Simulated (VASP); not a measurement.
# Bi2Pd (Urvantsevite): cell size and functional

Aim: relax Bi2Pd (Urvantsevite) at several levels of theory and compare the cells. The starting structure is a measured crystal structure from the Crystallography Open Database. The first relaxation on each setting starts from this cell expanded by 3 % in volume.

Calculated with VASP 6.6.1; Kohn-Sham DFT with plane waves and PAW; PBEsol, LDA, PBE, PBEsol + D3(BJ) and r2SCAN.

### 1. The structure

Symmetry: I4/mmm, No. 139, tetragonal system. Conventional cell: a = 3.362 Å, b = 3.362 Å, c = 12.983 Å, α = 90.00°, β = 90.00°, γ = 90.00°. Nearest to Bi lie 4 Pd at 2.97 Å. Nearest to Pd lie 8 Bi at 2.97 Å. Farther neighbours are not listed.

Coordinates:

```
Bi Pd
1.0
    -1.68100    1.68100    6.49150
     1.68100   -1.68100    6.49150
     1.68100    1.68100   -6.49150
Bi Pd
2 1
Direct
  0.63700 0.63700 0.00000
  0.36300 0.36300 0.00000
  0.00000 0.00000 0.00000
```

### 2. Relaxation with PBEsol

PBEsol restores the gradient expansion of exchange and is tuned for the cells of solids. This run starts from the cell of an earlier relaxation, which isn't shown; the restart sets up the plane waves anew.

INCAR reads:

```
SYSTEM = Bi2Pd
PREC = Accurate
ENCUT = 450
EDIFF = 1E-06
NELM = 100
ISMEAR = 1
SIGMA = 0.15
LREAL = .FALSE.
ALGO = Normal
GGA = PS
NBANDS = 26
LASPH = .TRUE.
LORBIT = 11
LWAVE = .FALSE.
LCHARG = .FALSE.
KPAR = 16
IBRION = 2
NSW = 50
ISIF = 3
EDIFFG = -0.006
```

POSCAR reads:

```
Bi2Pd
1.0
   -1.6823223494      1.6823223494      6.3844392179
    1.6823223494     -1.6823223494      6.3844392179
    1.6823223494      1.6823223494     -6.3844392179
Bi Pd
2 1
Direct
    0.6371007512      0.6371007512      0.0000000000
    0.3628992488      0.3628992488      0.0000000000
    0.0000000000      0.0000000000      0.0000000000
```

KPOINTS reads:

```
Automatic mesh
0
Gamma
14 14 14
0 0 0
```

Potentials, in the order of the species: Bi_d and Pd (PBE family, release 64).

Run with:

```console
$ mpirun -np 16 vasp_std
```

The log of the run:

```text
[banner, memory and clock lines left out]
running   16 mpi-ranks, on    1 nodes
 distrk:  each k-point on    1 cores,   16 groups
 distr:  one band on    1 cores,    1 groups

 POSCAR found type information on POSCAR BiPd
 POSCAR found :  2 types and       3 ions
|                                                                             |
|           W    W    AA    RRRRR   N    N  II  N    N   GGGG   !!!           |
|           W    W   A  A   R    R  NN   N  II  NN   N  G    G  !!!           |
|           W    W  A    A  R    R  N N  N  II  N N  N  G       !!!           |
|           W WW W  AAAAAA  RRRRR   N  N N  II  N  N N  G  GGG   !            |
|           WW  WW  A    A  R   R   N   NN  II  N   NN  G    G                |
|           W    W  A    A  R    R  N    N  II  N    N   GGGG   !!!           |
|                                                                             |
|     For optimal performance we recommend to set                             |
|       NCORE = 2 up to number-of-cores-per-socket                            |
|     NCORE specifies how many cores store one orbital (NPAR=cpu/NCORE).      |
|     This setting can greatly improve the performance of VASP for DFT.       |
|     The default, NCORE=1 might be grossly inefficient on modern             |
|     multi-core architectures or massively parallel machines. Do your        |
|     Unfortunately you need to use the default for GW and RPA                |
|     calculations (for HF NCORE is supported but not extensively tested      |
|     yet).                                                                   |
|                                                                             |

|                                                                             |
|               ----> ADVICE to this user running VASP <----                  |
|                                                                             |
|     You enforced a specific xc type in the INCAR file but a different       |
|     [... a line on the potential file left out ...]
|     I HOPE YOU KNOW WHAT YOU ARE DOING!                                     |
|                                                                             |

 LDA part: xc-table for (Slater+PW92), standard interpolation
 POSCAR, INCAR and KPOINTS ok, starting setup
 FFT: planning ... GRIDC
 FFT: planning ... GRID_SOFT
 FFT: planning ... GRID
 WAVECAR not read
 entering main loop
       N       E                     dE             d eps       ncg     rms          rms(c)
DAV:   1     0.394040772688E+03    0.39404E+03   -0.19134E+04 12724   0.173E+03
DAV:   2     0.191371767001E+02   -0.37490E+03   -0.36750E+03 12858   0.462E+02
DAV:   3    -0.143511745523E+02   -0.33488E+02   -0.33039E+02 15430   0.153E+02
DAV:   4    -0.154493582504E+02   -0.10982E+01   -0.10955E+01 15120   0.290E+01
DAV:   5    -0.154947353629E+02   -0.45377E-01   -0.45373E-01 17476   0.536E+00    0.460E+00
DAV:   6    -0.153181145674E+02    0.17662E+00   -0.31818E-01 14150   0.453E+00    0.234E+00
DAV:   7    -0.152821025412E+02    0.36012E-01   -0.15868E-01 14956   0.304E+00    0.932E-01
DAV:   8    -0.152740616725E+02    0.80409E-02   -0.57629E-02 13388   0.156E+00    0.370E-01
DAV:   9    -0.152732174395E+02    0.84423E-03   -0.57928E-03 16762   0.656E-01    0.707E-02
DAV:  10    -0.152731578571E+02    0.59582E-04   -0.54223E-04 13652   0.176E-01    0.278E-02
DAV:  11    -0.152731573649E+02    0.49216E-06   -0.68124E-05 16898   0.616E-02    0.499E-03
DAV:  12    -0.152731567953E+02    0.56969E-06   -0.42466E-06 12160   0.177E-02
   1 F= -.15273157E+02 E0= -.15273080E+02  d E =-.152732E+02
 curvature:   0.00 expect dE= 0.000E+00 dE for cont linesearch  0.000E+00
 trial: gam= 0.00000 g(F)=  0.130E-06 g(S)=  0.878E-06 ort = 0.000E+00 (trialstep = 0.100E+01)
 search vector abs. value=  0.101E-05
 reached required accuracy - stopping structural energy minimisation
```

Run time: 69 s. Hardware: 16 MPI ranks of Intel Xeon Platinum 8559C (Emerald Rapids), shared host; peak memory 9.4 GiB; 18 min of CPU time.

The logs omit lines about the potential files and the build; timing stands in the text.

Parts of OUTCAR (step 2):

```text
ion  position               nearest neighbor table
   1  0.637  0.637  0.000-   3 2.95   3 2.95   3 2.95   3 2.95   2 3.50   2 3.74   2 3.74   2 3.74
                             2 3.74
   2  0.363  0.363  0.000-   3 2.95   3 2.95   3 2.95   3 2.95   1 3.50   1 3.74   1 3.74   1 3.74
                             1 3.74
   3  0.000  0.000  0.000-   1 2.95   1 2.95   1 2.95   2 2.95   1 2.95   2 2.95   2 2.95   2 2.95

  LATTYP: Found a body centered tetragonal cell.
 ALAT       =     3.3646446988
 C/A-ratio  =     3.7950153965

 Subroutine GETGRP returns: Found 16 space group operations
 (whereof 16 operations were pure point group operations)

The static configuration has the point symmetry D_4h.

 Found    244 irreducible k-points:

   k-points           NKPTS =    244   k-points in BZ     NKDIM =    244   number of bands    NBANDS=     26

   dimension x,y,z NGX =    48 NGY =   48 NGZ =   48
   dimension x,y,z NGXF=    96 NGYF=   96 NGZF=   96

   ENCUT  =  450.0 eV  33.07 Ry    5.75 a.u.  11.78 11.78 11.78*2*pi/ulx,y,z

   NELECT =      40.0000    total number of electrons

 k-points in reciprocal lattice and weights: Automatic mesh
   0.00000000  0.00000000  0.00000000       0.000
   0.07142857  0.00000000  0.00000000       0.003
   0.14285714  0.00000000  0.00000000       0.003
   0.21428571 -0.00000000  0.00000000       0.003
   0.28571429  0.00000000  0.00000000       0.003
   0.35714286  0.00000000 -0.00000000       0.003
   0.42857143 -0.00000000  0.00000000       0.003
   0.50000000 -0.00000000  0.00000000       0.001
   0.07142857  0.07142857 -0.00000000       0.003
[...]
-0.42857143 -0.42857143  0.42857143       0.001
   0.50000000  0.50000000  0.50000000       0.000

 average (electrostatic) potential at core
       1-101.7499       2-101.7499       3 -71.5349

 E-fermi :   9.2034

 k-point     1 :       0.0000    0.0000    0.0000
  band No.  band energies     occupation
    ...
     14       5.2418      2.00000
     15       5.9656      2.00000
     16       5.9656      2.00000
     17       6.4037      2.00000
     18       6.5754      2.00000
     19      11.1003     -0.00000
     20      11.6045     -0.00000
     21      11.6045     -0.00000
     22      12.2995      0.00000
     23      12.2995      0.00000
    ...

 k-point     2 :       0.0714    0.0000    0.0000
  band No.  band energies     occupation
    ...
     14       5.2562      2.00000
     15       5.9324      2.00000
     16       5.9851      2.00000
     17       6.4056      2.00000
     18       6.5301      2.00000
     19      10.5029     -0.00000
     20      10.9007     -0.00000
     21      11.6818     -0.00000
     22      12.0806     -0.00000
     23      12.3778      0.00000
    ...

 k-point     3 :       0.1429    0.0000    0.0000
  band No.  band energies     occupation
    ...
     15       5.8350      2.00000
     16       6.0395      2.00000
     17       6.4089      2.00000
     18       6.4093      2.00000
     19       9.0881      1.96297
     20       9.7442     -0.00000
     21      11.8941     -0.00000
     22      12.0077     -0.00000
     23      12.6115      0.00000
     24      15.3005      0.00000
    ...

  Total        0.0051764      0.0051764     -0.0010022      0.0000000      0.0000000     -0.0000000
  in kB        0.1147463      0.1147463     -0.0222169      0.0000000      0.0000000     -0.0000000
  external PRESSURE =       0.0690919 kB  Pullay stress =       0.0000000 kB

  energy-cutoff  :      450.00
  volume of cell :       72.28
      direct lattice vectors                 reciprocal lattice vectors
    -1.682322349  1.682322349  6.384439218     0.000000000  0.297208202  0.078315414
     1.682322349 -1.682322349  6.384439218     0.297208202  0.000000000  0.078315414
     1.682322349  1.682322349 -6.384439218     0.297208202  0.297208202  0.000000000

 POSITION                                       TOTAL-FORCE (eV/Angst)
 -----------------------------------------------------------------------------------
      0.00000      0.00000      8.13506        -0.000000     -0.000000     -0.001159
      0.00000      0.00000      4.63382         0.000000      0.000000      0.001159
      0.00000      0.00000      0.00000        -0.000000     -0.000000     -0.000000
 -----------------------------------------------------------------------------------
    total drift:                                0.000000      0.000000     -0.000000

  FREE ENERGIE OF THE ION-ELECTRON SYSTEM (eV)
  ---------------------------------------------------
  free  energy   TOTEN  =       -15.2731567953 eV

  energy  without entropy=      -15.2729261154  energy(sigma->0) =      -15.27307990

 reached required accuracy - stopping structural energy minimisation

 total charge
# of ion       s       p       d       tot
------------------------------------------
    1        1.543   1.293   9.938  12.774
    2        1.543   1.293   9.938  12.774
    3        0.405   0.392   8.615   9.413
--------------------------------------------------
tot          3.491   2.979  28.491  34.961

[... 3 further parts left out ...]
```

The PAW data sets were made with PBE, which is usual practice but a small mismatch for other functionals. The run keeps the 16 symmetry operations of its start, so it cannot find a distortion of lower symmetry.

With PBEsol the relaxed cell holds 24.092 Å³ an atom, -1.49 % against the measured cell, with a = 3.365 Å and c = 12.769 Å.

### 3. Relaxation with LDA

LDA, the lowest rung, knows the local density alone. This run starts from the cell of an earlier relaxation, which isn't shown; the restart sets up the plane waves anew.

INCAR, as its differences from that of step 2:

```diff
@@ -9,3 +9,3 @@
 ALGO = Normal
-GGA = PS
+GGA = CA
 NBANDS = 26
```

POSCAR reads:

```
Bi2Pd
1.0
   -1.6693299646      1.6693299646      6.3401131585
    1.6693299646     -1.6693299646      6.3401131585
    1.6693299646      1.6693299646     -6.3401131585
Bi Pd
2 1
Direct
    0.6369040644      0.6369040644      0.0000000000
    0.3630959356      0.3630959356      0.0000000000
    0.0000000000      0.0000000000      0.0000000000
```

KPOINTS is that of step 2.

Potentials, in the order of the species: Bi_d and Pd (LDA family, release 64).

Run with:

```console
$ mpirun -np 16 vasp_std
```

The log of the run:

```text
[banner, memory and clock lines left out]
running   16 mpi-ranks, on    1 nodes
[...]
[... a notice as in an earlier step ...]

 LDA part: xc-table for (Slater(with rela. corr.)+CA(PZ))
 , standard interpolation
 POSCAR, INCAR and KPOINTS ok, starting setup
[...]
entering main loop
       N       E                     dE             d eps       ncg     rms          rms(c)
DAV:   1     0.395898172317E+03    0.39590E+03   -0.19202E+04 12754   0.174E+03
DAV:   2     0.183077503308E+02   -0.37759E+03   -0.37028E+03 12862   0.464E+02
DAV:   3    -0.153675093637E+02   -0.33675E+02   -0.33237E+02 15576   0.154E+02
DAV:   4    -0.164547429651E+02   -0.10872E+01   -0.10851E+01 15202   0.290E+01
[...]
DAV:  10    -0.162892031590E+02    0.36421E-04   -0.32236E-04 13784   0.118E-01    0.220E-02
DAV:  11    -0.162892035274E+02   -0.36838E-06   -0.50855E-05 15176   0.723E-02    0.747E-03
DAV:  12    -0.162892036768E+02   -0.14941E-06   -0.39148E-06 12268   0.142E-02
   1 F= -.16289204E+02 E0= -.16289180E+02  d E =-.162892E+02
[...]
reached required accuracy - stopping structural energy minimisation
```

The job ended after 64 s (16 MPI ranks; peak memory 8.4 GiB).

From OUTCAR (step 3):

```text
  Total       -0.0033113     -0.0033113     -0.0124464      0.0000000     -0.0000000     -0.0000000
  in kB       -0.0750707     -0.0750707     -0.2821717      0.0000000     -0.0000000     -0.0000000
  external PRESSURE =      -0.1441044 kB  Pullay stress =       0.0000000 kB

 POSITION                                       TOTAL-FORCE (eV/Angst)
 -----------------------------------------------------------------------------------
      0.00000      0.00000      8.07609         0.000000      0.000000      0.003831
      0.00000      0.00000      4.60414        -0.000000     -0.000000     -0.003831
      0.00000      0.00000      0.00000        -0.000000     -0.000000      0.000000
 -----------------------------------------------------------------------------------
    total drift:                                0.000000     -0.000000     -0.000000

  FREE ENERGIE OF THE ION-ELECTRON SYSTEM (eV)
  ---------------------------------------------------
  free  energy   TOTEN  =       -16.2892036768 eV

  energy  without entropy=      -16.2891318546  energy(sigma->0) =      -16.28917974

[... 2 parts as in an earlier step ...]

[... 2 further parts left out ...]
[key lines of the parts left out:]
E-fermi :   9.4737
```

With LDA the relaxed cell holds 23.557 Å³ an atom, -3.68 % against the measured cell, with a = 3.339 Å and c = 12.680 Å. That is -2.22 % from PBEsol.

### 4. Relaxation with PBE

PBE, the usual starting point, adds the gradient of the density.

INCAR, as its differences from that of step 3:

```diff
@@ -9,3 +9,3 @@
 ALGO = Normal
-GGA = CA
+GGA = PE
 NBANDS = 26
```

POSCAR reads:

```
Bi2Pd
1.0
   -1.6976446468      1.6976446468      6.5557764574
    1.6976446468     -1.6976446468      6.5557764574
    1.6976446468      1.6976446468     -6.5557764574
Bi Pd
2 1
Direct
    0.6370000000      0.6370000000      0.0000000000
    0.3630000000      0.3630000000      0.0000000000
    0.0000000000      0.0000000000      0.0000000000
```

KPOINTS is that of step 3.

PAW data sets: Bi_d and Pd (PBE family, release 64).

Run with:

```console
$ mpirun -np 16 vasp_std
```

The log of the run:

```text
[banner, memory and clock lines left out]
running   16 mpi-ranks, on    1 nodes
[...]
[... a notice as in an earlier step ...]

 LDA part: xc-table for (Slater+PW92), standard interpolation
 POSCAR, INCAR and KPOINTS ok, starting setup
[...]
entering main loop
       N       E                     dE             d eps       ncg     rms          rms(c)
DAV:   1     0.393379159332E+03    0.39338E+03   -0.19192E+04 12736   0.170E+03
DAV:   2     0.207548926826E+02   -0.37262E+03   -0.36513E+03 12922   0.457E+02
DAV:   3    -0.126506636830E+02   -0.33406E+02   -0.33001E+02 15404   0.152E+02
DAV:   4    -0.137502454076E+02   -0.10996E+01   -0.10973E+01 14978   0.291E+01
[...]
DAV:  10    -0.136181883389E+02    0.33333E-05   -0.40295E-04 13686   0.138E-01    0.347E-02
DAV:  11    -0.136181889751E+02   -0.63614E-06   -0.79975E-05 17582   0.639E-02    0.647E-03
DAV:  12    -0.136181883245E+02    0.65053E-06   -0.58161E-06 11730   0.200E-02
   1 F= -.13618188E+02 E0= -.13618240E+02  d E =-.136182E+02
[... from here on, the cycles between the ionic steps are left out ...]
   2 F= -.13619748E+02 E0= -.13619749E+02  d E =-.155933E-02
   3 F= -.13619896E+02 E0= -.13619909E+02  d E =-.170732E-02
   4 F= -.13621027E+02 E0= -.13620993E+02  d E =-.113092E-02
   5 F= -.13621508E+02 E0= -.13621410E+02  d E =-.161225E-02
   6 F= -.13621510E+02 E0= -.13621417E+02  d E =-.161462E-02
   7 F= -.13621510E+02 E0= -.13621414E+02  d E =-.161422E-02
   8 F= -.13621523E+02 E0= -.13621426E+02  d E =-.129584E-04
   9 F= -.13621523E+02 E0= -.13621426E+02  d E =-.134510E-04
  10 F= -.13621544E+02 E0= -.13621449E+02  d E =-.204562E-04
 trial-energy change:   -0.000020  1 .order   -0.000019   -0.000023   -0.000014
 step:   3.1865(harm=  3.1865)  dis= 0.00203  next Energy=   -13.621554 (dE=-0.304E-04)
 reached required accuracy - stopping structural energy minimisation
```

It took 6.2 min on 16 MPI ranks; peak memory 11 GiB.

From OUTCAR (step 4):

```text
  Total       -0.0141350     -0.0141350      0.0088669      0.0000000     -0.0000000     -0.0000000
  in kB       -0.2965834     -0.2965834      0.1860472      0.0000000     -0.0000000     -0.0000000
  external PRESSURE =      -0.1357065 kB  Pullay stress =       0.0000000 kB

 POSITION                                       TOTAL-FORCE (eV/Angst)
 -----------------------------------------------------------------------------------
      0.00000      0.00000      8.29154         0.000000      0.000000     -0.002975
      0.00000      0.00000      4.74705         0.000000      0.000000      0.002975
      0.00000      0.00000     13.03859        -0.000000     -0.000000      0.000000
 -----------------------------------------------------------------------------------
    total drift:                               -0.000000     -0.000000      0.000000

  FREE ENERGIE OF THE ION-ELECTRON SYSTEM (eV)
  ---------------------------------------------------
  free  energy   TOTEN  =       -13.6215437744 eV

  energy  without entropy=      -13.6212594502  energy(sigma->0) =      -13.62144900

[... 2 parts as in an earlier step ...]

[... 2 further parts left out ...]
[key lines of the parts left out:]
E-fermi :   8.6225
```

Logs of long relaxations may skip ionic steps without a mark.

With PBE the relaxed cell holds 25.453 Å³ an atom, +4.07 % against the measured cell, with a = 3.422 Å and c = 13.039 Å. That is +5.65 % from PBEsol.

(Part 1 of 2 ends here.)

[Lines on the potential files, build, host, timing and source positions are cut from VASP's logs without a mark.]

[Logs are printed without paths, hosts, clocks, repeated set-up lines and the standing remarks that a program may print on its own settings, such as how far it seeks lower states.]

[Hosts, paths, dates, database ids (printed as entryN), source tags and the programs' standing remarks are cut or masked in the printed files.]
